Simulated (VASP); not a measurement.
A run of VASP 6.6.1 is set up as follows.

The input INCAR:

```
SYSTEM = LiZn3
PREC = Accurate ; ENCUT = 520
EDIFF = 1E-6 ; ISMEAR = -1
SIGMA = 0.1 ; LREAL = .FALSE.
LASPH = .TRUE. ; NELM = 60
ALGO = Fast ; ISIF = 2
LWAVE = .FALSE. ; LCHARG = .TRUE.
GGA = MK ; LUSE_VDW = .TRUE.
AGGAC = 0.0 ; PARAM1 = 0.1234
PARAM2 = 0.711357 ; ZAB_VDW = -1.8867
LORBIT = 11 ; LELF = .TRUE.
LVHAR = .TRUE.
```

File LiZn3.cif:

```cif
data_LiZn3
_cell_length_a 4.30284401
_cell_length_b 4.32223429
_cell_length_c 7.34065895
_cell_angle_alpha 75.17801982
_cell_angle_beta 74.19936850
_cell_angle_gamma 60.40671485
_space_group_name_H-M_alt 'P1'
_space_group_name_Hall 'P 1'
_space_group_IT_number 1
loop_
_space_group_symop_operation_xyz
'x,y,z'
loop_
_atom_site_label
_atom_site_type_symbol
_atom_site_symmetry_multiplicity
_atom_site_Wyckoff_symbol
_atom_site_fract_x
_atom_site_fract_y
_atom_site_fract_z
_atom_site_occupancy
Li1 Li 1 a 0.4966594000 0.5005869400 0.5010391900 1
Li2 Li 1 a 0.0192671400 0.9864046500 0.9992143600 1
Zn1 Zn 1 a 0.1341018600 0.1228351000 0.6284638200 1
Zn2 Zn 1 a 0.6336907600 0.6184036200 0.1229869300 1
Zn3 Zn 1 a 0.3760743600 0.3674026500 0.8807642600 1
Zn4 Zn 1 a 0.8785060600 0.8658359500 0.3694782600 1
Zn5 Zn 1 a 0.7381165900 0.7703466300 0.7496408400 1
Zn6 Zn 1 a 0.2235838200 0.2681844700 0.2484123400 1
```

KPOINTS

```
regular mesh
0
G
  7 7 4
  0 0 0
```

The input POSCAR:

```
Li Zn
 1.0000000000000000
     4.3028440100000003    0.0000000000000000    0.0000000000000000
     2.1344920160365786    3.7584109795401441    0.0000000000000000
     1.9987942823375215    1.0244095484084690    6.9886107570989733
 Li  Zn 
   2   6
Cartesian
  4.2070210192613988  2.3946807818732485  3.5015678729621560
  4.1856002975427327  4.7309187981203102  6.9831202249437654
  2.0953798153419108  1.1054691265501730  4.3920890128995129
  4.2924756529227110  2.4502039406168152  0.8595077819805784
  4.1628738973115036  2.2831134715130634  6.1553185819043170
  6.3667054940281638  3.6326643984339180  2.5821397423502113
  6.3186771040775067  3.6632184666166938  5.2389480383847102
  2.0310090755140040  1.2624234296286456  1.7360571515201277
```

Potentials or basis: VASP PAW PBE potentials, release 64 (Li_sv, Zn).

Command:

```console
$ ase convert -i cif -o vasp LiZn3.cif POSCAR
$ cat potpaw_PBE.64/Li_sv/POTCAR potpaw_PBE.64/Zn/POTCAR > POTCAR
$ mpirun -np 1 vasp_std > vasp.out
```

Q: Predict the largest force.

A: 0.588 eV/Å.

Q: Estimate the band gap on the k mesh.

A: None (metal or under the smearing width).

Forces in eV/Å, atoms in the order of the input:
```
Li   0.052 -0.051  0.008
Li  -0.136  0.102  0.001
Zn  -0.194  0.163 -0.109
Zn  -0.195  0.143  0.033
Zn   0.082  0.146 -0.182
Zn  -0.079  0.320  0.159
Zn   0.147 -0.359 -0.069
Zn   0.324 -0.464  0.159
```

Caveat: the PAW data sets were made with another functional, which shifts forces and pressure a little.

Run time: the VASP run behind this (8 atoms in its input) took 8.8 min on one MPI rank of Intel Xeon 6975P-C (Granite Rapids). The host was shared, so the time is rough.
